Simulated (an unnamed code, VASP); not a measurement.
**Cross-check of SnTe between VASP and the unnamed code**

One calculation is typed for both programs; each brings its own data sets. How far apart do they land? The cell is taken from a series of runs on this material, whose earlier steps may have relaxed, scaled, displaced or heated it; both programs get it as it stands.

Main program and level: unnamed code; plane waves, with VASP 6.6.1 beside it; LDA.

**1. Starting point**

The structure is cubic, space group Fm-3m (No. 225). Conventional cell: a = 6.236 Å, b = 6.236 Å, c = 6.236 Å, α = 90.00°, β = 90.00°, γ = 90.00°. Nearest to Sn lie 6 Te at 3.12 Å. Te has 6 Sn at 3.12 Å nearest. Farther neighbours and most contacts between anions are not listed.

**2. VASP: zone-centre phonons, LDA**

Second derivatives magnify differences that forces hide, and they need a tight electronic threshold.

Lines of VASP's logs that name or quote its potential files are left out.

INCAR

```
SYSTEM = SnTe
PREC = Accurate
ENCUT = 500
EDIFF = 1E-08
NELM = 120
ISMEAR = -1
SIGMA = 0.03
LREAL = .FALSE.
ALGO = Normal
GGA = CA
NELECT = 19.939383
NBANDS = 15
LORBIT = 11
LWAVE = .FALSE.
LCHARG = .FALSE.
ISIF = 2
IBRION = 8
LASPH = .TRUE.
GGA_COMPAT = .FALSE.
KPAR = 2
```

POSCAR

```
SnTe
1.0
    0.0000000000      3.1178452154      3.1178452154
    3.1178452154      0.0000000000      3.1178452154
    3.1178452154      3.1178452154      0.0000000000
Sn Te
1 1
Direct
    0.0000000000      0.0000000000      0.0000000000
    0.5000000000      0.5000000000      0.5000000000
```

KPOINTS

```
Automatic mesh
0
Gamma
24 24 24
0 0 0
```

The projector-augmented-wave data sets are Sn_d and Te (LDA family, release 64).

Command:

```bash
$ mpirun -np 2 vasp_std
```

Numbers of over 12 decimals in the logs are rounded to 6 here.

Log:

```text
[banner, memory and clock lines left out]
running    2 mpi-ranks, on    1 nodes
 distrk:  each k-point on    1 cores,    2 groups
 distr:  one band on    1 cores,    1 groups

 POSCAR found type information on POSCAR SnTe
 POSCAR found :  2 types and       2 ions
 LDA part: xc-table for (Slater(with rela. corr.)+CA(PZ))
 , standard interpolation
 POSCAR, INCAR and KPOINTS ok, starting setup
 FFT: planning ... GRIDC
 FFT: planning ... GRID_SOFT
 FFT: planning ... GRID
 WAVECAR not read
 entering main loop
       N       E                     dE             d eps       ncg     rms          rms(c)
DAV:   1     0.120808755287E+03    0.12081E+03   -0.89619E+03 12530   0.141E+03
DAV:   2     0.103258343300E+01   -0.11978E+03   -0.11723E+03 13517   0.358E+02
DAV:   3    -0.901567656588E+01   -0.10048E+02   -0.99781E+01 15946   0.927E+01
DAV:   4    -0.928555300127E+01   -0.26988E+00   -0.26979E+00 14474   0.167E+01
DAV:   5    -0.929762648226E+01   -0.12073E-01   -0.12073E-01 18667   0.325E+00BRMIX: very serious problems
 the old and the new charge density differ
 old charge density:    20.00000 new   19.93938
BRMIX: very serious problems
 the old and the new charge density differ
 old charge density:    20.00000 new   19.93938
    0.478E+00
DAV:   6    -0.925022984973E+01    0.47397E-01   -0.10041E-01 18282   0.267E+00    0.298E+00
DAV:   7    -0.924576747567E+01    0.44624E-02   -0.38369E-02 16315   0.118E+00    0.660E-01
DAV:   8    -0.924488168442E+01    0.88579E-03   -0.67538E-03 15488   0.737E-01    0.131E-01
DAV:   9    -0.924491011113E+01   -0.28427E-04   -0.64655E-04 17627   0.258E-01    0.416E-02
DAV:  10    -0.924488551485E+01    0.24596E-04   -0.82124E-05 15936   0.881E-02    0.210E-02
DAV:  11    -0.924488598816E+01   -0.47331E-06   -0.28314E-05 16177   0.412E-02    0.183E-02
DAV:  12    -0.924488534999E+01    0.63817E-06   -0.30773E-06 15456   0.133E-02    0.993E-03
DAV:  13    -0.924488535717E+01   -0.71855E-08   -0.16560E-07 15882   0.237E-03    0.798E-03
DAV:  14    -0.924488534662E+01    0.10556E-07   -0.17426E-08  9759   0.216E-03    0.776E-03
DAV:  15    -0.924488532970E+01    0.16920E-07   -0.19270E-08 13382   0.926E-04    0.324E-03
DAV:  16    -0.924488532088E+01    0.88153E-08   -0.89438E-09  8218   0.721E-04
   1 F= -.92448853E+01 E0= -.92443611E+01  d E =-.104850E-02
 Linear response reoptimize wavefunctions to high precision
DAV:   1    -0.924488531682E+01    0.40573E-08   -0.17500E-08 14742   0.774E-04
DAV:   2    -0.924488531694E+01   -0.11414E-09   -0.95792E-10  9105   0.184E-04
DAV:   3    -0.924488531693E+01    0.40927E-11   -0.70463E-11  7357   0.663E-05
 Linear response DOF=           2
 Linear response progress:
  Degree of freedom:   1/  2
       N       E                     dE             d eps       ncg     rms          rms(c)
RMM:   1    -0.217573927901E+00   -0.21757E+00    0.33082E-01 38867   0.113E+01
RMM:   2    -0.222926147715E+00   -0.53522E-02   -0.12366E-02 56066   0.940E-01    0.855E-02
RMM:   3    -0.222774321356E+00    0.15183E-03   -0.94684E-04 61566   0.264E-01    0.453E-02
RMM:   4    -0.222499042126E+00    0.27528E-03   -0.87730E-05 61226   0.794E-02    0.858E-03
RMM:   5    -0.222494054178E+00    0.49879E-05   -0.80025E-06 62932   0.249E-02    0.390E-03
RMM:   6    -0.222500668991E+00   -0.66148E-05   -0.13095E-06 62266   0.868E-03    0.137E-03
RMM:   7    -0.222501487080E+00   -0.81809E-06   -0.37473E-07 64060   0.346E-03    0.806E-04
RMM:   8    -0.222499337323E+00    0.21498E-05    0.25032E-07 62035   0.157E-03    0.996E-05
RMM:   9    -0.222499509060E+00   -0.17174E-06    0.28366E-07 65762   0.720E-04    0.276E-04
RMM:  10    -0.222499407847E+00    0.10121E-06    0.56737E-07 66007   0.349E-04    0.233E-04
RMM:  11    -0.222499441106E+00   -0.33260E-07    0.42711E-07 69046   0.181E-04    0.327E-04
RMM:  12    -0.222499093073E+00    0.34803E-06    0.23000E-07 62249   0.133E-04    0.153E-04
RMM:  13    -0.222499000954E+00    0.92118E-07    0.10625E-07 66585   0.681E-05    0.826E-05
RMM:  14    -0.222498952991E+00    0.47963E-07    0.47593E-08 65398   0.383E-05    0.516E-05
RMM:  15    -0.222498884771E+00    0.68221E-07    0.25803E-08 63099   0.274E-05    0.108E-05
RMM:  16    -0.222498856708E+00    0.28063E-07    0.10532E-08 62961   0.192E-05    0.301E-06
RMM:  17    -0.222498855161E+00    0.15470E-08    0.42587E-09 49042   0.142E-05    0.277E-06
 first order change of Fermi-energy  -0.57709E-04
 force on displaced ion       1 direction 1 :  -0.496   0.000   0.000
 Linear response progress:
  Degree of freedom:   2/  2
       N       E                     dE             d eps       ncg     rms          rms(c)
RMM:   1    -0.478075684741E-01   -0.47808E-01    0.63525E-02 67719   0.940E-01
RMM:   2    -0.482007227307E-01   -0.39315E-03   -0.20713E-03 59562   0.237E-01    0.683E-02
RMM:   3    -0.483339718069E-01   -0.13325E-03   -0.17136E-04 59902   0.695E-02    0.499E-02
RMM:   4    -0.485405306190E-01   -0.20656E-03   -0.24372E-05 58985   0.338E-02    0.590E-03
RMM:   5    -0.485498121889E-01   -0.92816E-05   -0.11119E-06 60758   0.819E-03    0.298E-03
RMM:   6    -0.485512021932E-01   -0.13900E-05   -0.10317E-07 59278   0.240E-03    0.753E-04
RMM:   7    -0.485490176139E-01    0.21846E-05   -0.20198E-09 61192   0.524E-04    0.110E-04
RMM:   8    -0.485493016714E-01   -0.28406E-06   -0.17803E-07 58535   0.181E-04    0.309E-05
RMM:   9    -0.485493636924E-01   -0.62021E-07    0.15968E-07 64199   0.639E-05    0.143E-05
RMM:  10    -0.485493704063E-01   -0.67139E-08    0.41434E-07 64734   0.205E-05    0.348E-06
RMM:  11    -0.485493480515E-01    0.22355E-07    0.33961E-08 60953   0.933E-06    0.889E-07
RMM:  12    -0.485493503750E-01   -0.23234E-08    0.37098E-09 44921   0.640E-06    0.227E-07
 first order change of Fermi-energy   0.29706E-03
 force on displaced ion       2 direction 1 :  -0.476   0.000   0.000
 Linear response finished
```

Hardware: 2 MPI ranks of AMD EPYC 9R45 (Zen 5), shared host.

Parts of OUTCAR (step 2):

```text
NELECT = 19.939383

 ion  position               nearest neighbor table
   1  0.000  0.000  0.000-   2 3.12   2 3.12   2 3.12   2 3.12   2 3.12   2 3.12
   2  0.500  0.500  0.500-   1 3.12   1 3.12   1 3.12   1 3.12   1 3.12   1 3.12

  LATTYP: Found a face centered cubic cell.
 ALAT       =     6.2356904308

 Subroutine GETGRP returns: Found 48 space group operations
 (whereof 48 operations were pure point group operations)

The static configuration has the point symmetry O_h .

 Found    413 irreducible k-points:

   k-points           NKPTS =    413   k-points in BZ     NKDIM =    413   number of bands    NBANDS=     15

   dimension x,y,z NGX =    32 NGY =   32 NGZ =   32
   dimension x,y,z NGXF=    64 NGYF=   64 NGZF=   64

   ENCUT  =  500.0 eV  36.75 Ry    6.06 a.u.   8.04  8.04  8.04*2*pi/ulx,y,z

 k-points in reciprocal lattice and weights: Automatic mesh
   0.00000000  0.00000000  0.00000000       0.000
   0.04166667  0.00000000  0.00000000       0.001
   0.08333333  0.00000000  0.00000000       0.001
   0.12500000  0.00000000  0.00000000       0.001
   0.16666667  0.00000000  0.00000000       0.001
   0.20833333  0.00000000  0.00000000       0.001
   0.25000000  0.00000000  0.00000000       0.001
   0.29166667  0.00000000  0.00000000       0.001
   0.33333333  0.00000000  0.00000000       0.001
[...]
-0.29166667  0.50000000  0.20833333       0.001
  -0.25000000  0.50000000  0.25000000       0.000

 average (electrostatic) potential at core
       1-100.0505       2 -88.4170

  Total       -0.8233091     -0.8233091     -0.8233091      0.0000000      0.0000000     -0.0000000
  in kB      -21.7610494    -21.7610494    -21.7610494      0.0000000      0.0000000     -0.0000000
  external PRESSURE =     -21.7610494 kB  Pullay stress =       0.0000000 kB

  energy-cutoff  :      500.00
  volume of cell :       60.62
      direct lattice vectors                 reciprocal lattice vectors
     0.000000000  3.117845215  3.117845215    -0.160367166  0.160367166  0.160367166
     3.117845215  0.000000000  3.117845215     0.160367166 -0.160367166  0.160367166
     3.117845215  3.117845215  0.000000000     0.160367166  0.160367166 -0.160367166

 POSITION                                       TOTAL-FORCE (eV/Angst)
 -----------------------------------------------------------------------------------
      0.00000      0.00000      0.00000         0.000000      0.000000      0.000000
      3.11785      3.11785      3.11785         0.000000      0.000000      0.000000
 -----------------------------------------------------------------------------------
    total drift:                                0.000000     -0.000000     -0.000000

 Eigenvectors and eigenvalues of the dynamical matrix
 ----------------------------------------------------

   1 f  =    1.390068 THz     8.734053 2PiTHz   46.367669 cm-1     5.748856 meV
             X         Y         Z           dx          dy          dz
      0.000000  0.000000  0.000000    -0.000000    0.000000   -0.727006
      3.117845  3.117845  3.117845    -0.000000    0.000000    0.686631

   2 f  =    1.390068 THz     8.734053 2PiTHz   46.367669 cm-1     5.748856 meV
             X         Y         Z           dx          dy          dz
      0.000000  0.000000  0.000000    -0.000000    0.727006    0.000000
      3.117845  3.117845  3.117845    -0.000000   -0.686631    0.000000

   3 f  =    1.390068 THz     8.734053 2PiTHz   46.367669 cm-1     5.748856 meV
             X         Y         Z           dx          dy          dz
      0.000000  0.000000  0.000000     0.727006   -0.000000    0.000000
      3.117845  3.117845  3.117845    -0.686631    0.000000    0.000000

   4 f/i=    0.014601 THz     0.091739 2PiTHz    0.487029 cm-1     0.060384 meV
             X         Y         Z           dx          dy          dz
      0.000000  0.000000  0.000000     0.632402    0.204792   -0.172018
      3.117845  3.117845  3.117845     0.669588    0.216834   -0.182133

   5 f/i=    0.014601 THz     0.091739 2PiTHz    0.487029 cm-1     0.060384 meV
             X         Y         Z           dx          dy          dz
      0.000000  0.000000  0.000000    -0.242101    0.250675   -0.591617
      3.117845  3.117845  3.117845    -0.256337    0.265415   -0.626406

   6 f/i=    0.014601 THz     0.091739 2PiTHz    0.487029 cm-1     0.060384 meV
             X         Y         Z           dx          dy          dz
      0.000000  0.000000  0.000000    -0.113653    0.605545    0.303085
      3.117845  3.117845  3.117845    -0.120336    0.641152    0.320907

 ELASTIC MODULI CONTR FROM IONIC RELAXATION (kBar)
 Direction    XX          YY          ZZ          XY          YZ          ZX
 --------------------------------------------------------------------------------
 XX           0.0000      0.0000      0.0000      0.0000      0.0000      0.0000
 YY           0.0000      0.0000      0.0000      0.0000      0.0000      0.0000
 ZZ           0.0000      0.0000      0.0000      0.0000      0.0000      0.0000
 XY           0.0000      0.0000      0.0000      0.0000      0.0000      0.0000
 YZ           0.0000      0.0000      0.0000      0.0000      0.0000      0.0000
 ZX           0.0000      0.0000      0.0000      0.0000      0.0000      0.0000
 --------------------------------------------------------------------------------
```

The cell is charged against a uniform background.

**3. The unnamed code: zone-centre phonons, LDA**

The unnamed code runs on its PAW soft_1 files.

The same cell, functional (in two slightly different forms), mesh and smearing now go to the unnamed code, which takes its cutoff from its data sets.

input.yaml

```yaml
crystal:
  lattice:
    - [0.0, 3.1178452154, 3.1178452154]
    - [3.1178452154, 0.0, 3.1178452154]
    - [3.1178452154, 3.1178452154, 0.0]
  atoms:
    - { symbol: Sn, position: [0.0, 0.0, 0.0] }
    - { symbol: Te, position: [0.5, 0.5, 0.5] }
total_charge: 0.060617
kpoints:
  mp_grid: { grid: [24, 24, 24] }
hamiltonian:
  xc: lda
  pseudopotentials: { kind: paw, paw: { folder: soft_1 }, xc_functional: pbe }
scf:
  occupations: { method: fermi_dirac, width: 0.03 }
output:
  eigenvalues: true
phonons:
  method: dfpt
```

Command:

```bash
$ dft run input.yaml --threads 8 --pin off --max-ram 16384MiB --backend cpu --events-out ev --progress --plain --runs-dir out
```

Log:

```text
Engine: dft, aarch64-unknown-linux-gnu
Pseudopotentials: kind: paw
Pseudopotential: Sn, paw, valence charge 14, recommended cutoff 420 eV (normal), soft_1/Sn.paw
Pseudopotential: Te, paw, valence charge 16, recommended cutoff 420 eV (normal), soft_1/Te.paw
Functional definition: SPW92
  exchange = slater_x
  correlation = pw_c
Crystal: 2 atoms, lattice volume = 60.617 Å³
Basis set: ecut = 420 eV, 1243 PW (Γ), exchange–correlation on 60×60×60 points (8 copies of the dense FFT grid, shifted against one another)
Bands: 19, of which v1, the nominal top of the filled ones, is band 15 counted from 1 (14 counted from 0)
Symmetry: 48 space group operations
k-points: 1063 of 13824 (irreducible under 8 space group operations, time reversal used)
Non-local potential: Sn, projectors of the file, l = 0: 2, l = 1: 2, l = 2: 2, l = 3: 1
Non-local potential: Te, projectors of the file, l = 0: 2, l = 1: 2, l = 2: 2, l = 3: 1
PAW form: soft (Blöchl's): semilocal exchange-correlation on the pseudo side does not see the compensation charge
PAW frozen core: Sn, regenerated for the run's functional, and the local potential with it (the file was generated under x = pbe(κ = 0.804, μ = 0.219515), c = pbe(β = 0.066725))
PAW frozen core: Te, regenerated for the run's functional, and the local potential with it (the file was generated under x = pbe(κ = 0.804, μ = 0.219515), c = pbe(β = 0.066725))
PAW one-centre angular grid: Sn, 590 points (default); XC on 64 Gauss nodes
PAW one-centre angular grid: Te, 590 points (default); XC on 64 Gauss nodes
Initial density: superposition of atomic densities (chi_scale 0.1, normalization cell, long waves kept (reshape's long-wave potential 0.00 eV rms))
Initial wavefunctions: pseudopotential atomic-orbital guess
Functional: x = slater, c = lda
SCF iter   1: F=—  HF=-12708.003360 eV  |F-HF|=—  |Δ(HF+E_count)|=         —  Δρ=1.07e-2  dr2=8.86e-2  ethr=3.10e-3  ⟨swp⟩=7.6  Hψ=118556  notcnv=0
preconditioner: auto → Kerker (q_TF=auto, 2.426 Å⁻¹)  [metal: Δε(μ)=0.039 eV  Ē_g=8.859 eV  σ=0.030 eV  W_gap=0.31  n_scr=14 (ndim 8)  ℏωp=15.0 eV  f_vac=0.000  D(μ)=0.30/eV (n_scr^D=0)]
SCF iter   2: F=—  HF=-12707.994189 eV  |F-HF|=—  |Δ(HF+E_count)|=   9.17e-3  Δρ=7.12e-3  dr2=4.18e-2  ethr=2.96e-4  ⟨swp⟩=1.6  Hψ=29816  notcnv=0
SCF iter   3: F=—  HF=-12707.986234 eV  |F-HF|=—  |Δ(HF+E_count)|=   7.95e-3  Δρ=1.18e-3  dr2=1.41e-3  ethr=1.40e-4  ⟨swp⟩=2.1  Hψ=25617  notcnv=0
SCF iter   4: F=—  HF=-12707.986427 eV  |F-HF|=—  |Δ(HF+E_count)|=   1.93e-4  Δρ=4.95e-4  dr2=1.84e-4  ethr=4.73e-6  ⟨swp⟩=2.2  Hψ=31703  notcnv=0
SCF iter   5: F=—  HF=-12707.986413 eV  |F-HF|=—  |Δ(HF+E_count)|=   1.36e-5  Δρ=1.95e-4  dr2=4.02e-5  ethr=6.14e-7  ⟨swp⟩=2.2  Hψ=32920  notcnv=0
SCF iter   6: F=—  HF=-12707.986410 eV  |F-HF|=—  |Δ(HF+E_count)|=   2.63e-6  Δρ=5.21e-5  dr2=2.10e-6  ethr=1.34e-7  ⟨swp⟩=2.7  Hψ=30982  notcnv=0
SCF iter   7: F=—  HF=-12707.986410 eV  |F-HF|=—  |Δ(HF+E_count)|=   8.51e-8  Δρ=1.19e-5  dr2=8.20e-8  ethr=7.01e-9  ⟨swp⟩=2.0  Hψ=26046  notcnv=0
SCF iter   8: F=—  HF=-12707.986410 eV  |F-HF|=—  |Δ(HF+E_count)|=   1.28e-8  Δρ=2.86e-6  dr2=5.86e-9  ethr=2.74e-10  ⟨swp⟩=2.9  Hψ=35970  notcnv=0
SCF iter   9: F=—  HF=-12707.986410 eV  |F-HF|=—  |Δ(HF+E_count)|=   3.28e-9  Δρ=4.37e-7  dr2=7.44e-11  ethr=1.96e-11  ⟨swp⟩=2.0  Hψ=36119  notcnv=0
SCF iter  10: F=-12707.986410 eV  HF=-12707.986410 eV  |F-HF|=5.46e-12  |Δ(HF+E_count)|=  1.46e-11  Δρ=7.47e-8  dr2=5.60e-12  ethr=1.00e-12  ⟨swp⟩=6.7  Hψ=93520  notcnv=0
SCF 1 converged in 10 iterations: F = -12707.986410 eV  dr2 = 5.60e-12
  greatest PAW one-centre occupation: 0.999 electrons in one spin orbital (limit 2), on the Te atom at site 1 (counted from 0), in its partial waves of l = 2
DFPT response loops at Γ: preconditioner auto → Kerker (q_TF=auto, 2.426 Å⁻¹) (partly filled bands, converged f_vac=0.007); β = 1.00, the filter's whole step (`scf.mixing.beta` (0.50) is not read by the response loops under this deck's `scf.mixing.preconditioner`; to damp them name `kerker` or `kerker_dos`, under which they read `scf.mixing.beta`, and type it under 1.00, their step now; both keys bind the ground state too); Broyden in place of MSR1
SCF converged after 10 iterations
Free energy (F): -12707.986410 eV
Harris-Foulkes:  -12707.986410 eV  (|F-HF|=5.46e-12)
Internal energy: -12707.985356 eV  (E = F + TS)
E sigma→0 (E₀):  -12707.985883 eV
Entropy (-TS):   -0.001054 eV (-0.527 meV/atom)
Fermi energy:    9.386272 eV
--- Per-component energies (eV) ---
  E_band       = -349.230897
  E_kinetic    = 341.050204
  E_local      = -2643.955146  (includes V_loc(G=0)·N_el)
  E_nonlocal   = 221.154942
  E_hartree    = 1319.167704
  E_xc         = -246.996133
  E_vxc        = -183.553953  (∫ρ·V_xc dr)
  E_paw        = -8743.051723  (= ΣΔE_a)
  E_vpaw       = -722.262713  (= ΣTr[D̂ρ^β])
  E_aug_tail   = 0.000349  (compensation charges beyond the density's cutoff)
  E_ewald      = -2956.459087
  E_core_change = 1.103533  (= ΣΔE_core)
  E_smearing   = -0.001054  (= −TS)
  E_closure    = -0.000000  (closes the sum)
  E_deformation_potential = 0.899426  (in the stress; not in F)
  Σ components = -12707.986410   (vs F -12707.986410, Δ=0.00e0)
--- Band table (eV; the first three rows and the last of 1063) ---
  k-point 0: bands = [... 11 lower, 5.1271, 7.6542, 7.6542, 7.6542, 13.2178, 13.2178, 13.2178, 14.6533]
  k-point 1: bands = [... 11 lower, 5.0248, 7.6567, 7.6567, 7.7315, 13.1222, 13.1222, 13.1264, 14.6257]
  k-point 2: bands = [... 11 lower, 4.7532, 7.6647, 7.6647, 7.9282, 12.8710, 12.8710, 12.8852, 14.5747]
  k-point 1062: bands = [... 11 lower, 2.3009, 4.8613, 4.8613, 9.0391, 10.6662, 14.5066, 14.5066, 16.0102]
--- Phonons (Γ-DFPT): 2 representative perturbations + reference, on 1063 of 13824 k-points (Σ response iterations 6) ---
  k mesh reduced under 8 symmetry operations, with k and −k counted as one. Each operation leaves every solved perturbation unchanged. A smaller set is not used because it would not reduce the number of displacements times k-points to solve
  ASR residual: 4.085e-5 → 0.000e0 eV/Å²; symmetrization residual: 1.500e-6 eV/Å²
  ASR residual per site (eV/Å²): 3.81e-5 4.09e-5
  Γ frequencies (cm⁻¹): 0.00 0.00 0.00 42.39 42.39 42.39
  non-analytic LO–TO correction: not included (Born effective charges unavailable; polar crystals: no LO–TO splitting at Γ)
```

The job ended after 41 s (8 threads of Arm Neoverse V2, shared host; peak memory 3.3 GiB).

**4. Side by side**

Known differences besides the potentials themselves: the two LDA forms differ slightly; the cutoff is 420 eV in the unnamed code and 500 eV in VASP; VASP's log shows a relativistic correction to its local exchange, the unnamed code's none. Total energies have different zeros and are not compared.

The two programs side by side:

```
                  quantity  unnamed  VASP  difference
optical mode 1 to 3 (cm⁻¹)    42.4  46.4        -4.0
```

Modes are paired by rising frequency, not by their patterns, so a pair may set unlike modes beside each other; they are those without the splitting of longitudinal modes. The cell carries a charge of +0.060617 e against a uniform background, so its pressure also hangs on how the neutralising background is counted, and in a defect's cell a gap may be the spacing between its levels.

**5. What came out**

```
r.m.s. difference of the optical zone-centre modes, each program's sorted by frequency (zone-centre phonons, LDA) : 4.0 cm⁻¹
```

The r.m.s. difference of the optical zone-centre modes, each program's sorted by frequency is 4.0 cm⁻¹ (zone-centre phonons, LDA). The data sets hold unlike numbers of valence electrons (29.9394 in the unnamed code and 19.9394 in VASP), so part of the differences may come from the potentials. How closely two codes agree says nothing of how well the functional describes the real material.

[Lines on the potential files, build, host, timing and source positions are cut from VASP's logs without a mark.]

[Logs are printed without paths, hosts, clocks, repeated set-up lines and the standing remarks that a program may print on its own settings, such as how far it seeks lower states.]

[Hosts, paths, dates, database ids (printed as entryN), source tags and the programs' standing remarks are cut or masked in the printed files.]

[VASP runs that did not converge can be left out without a line of their own.]
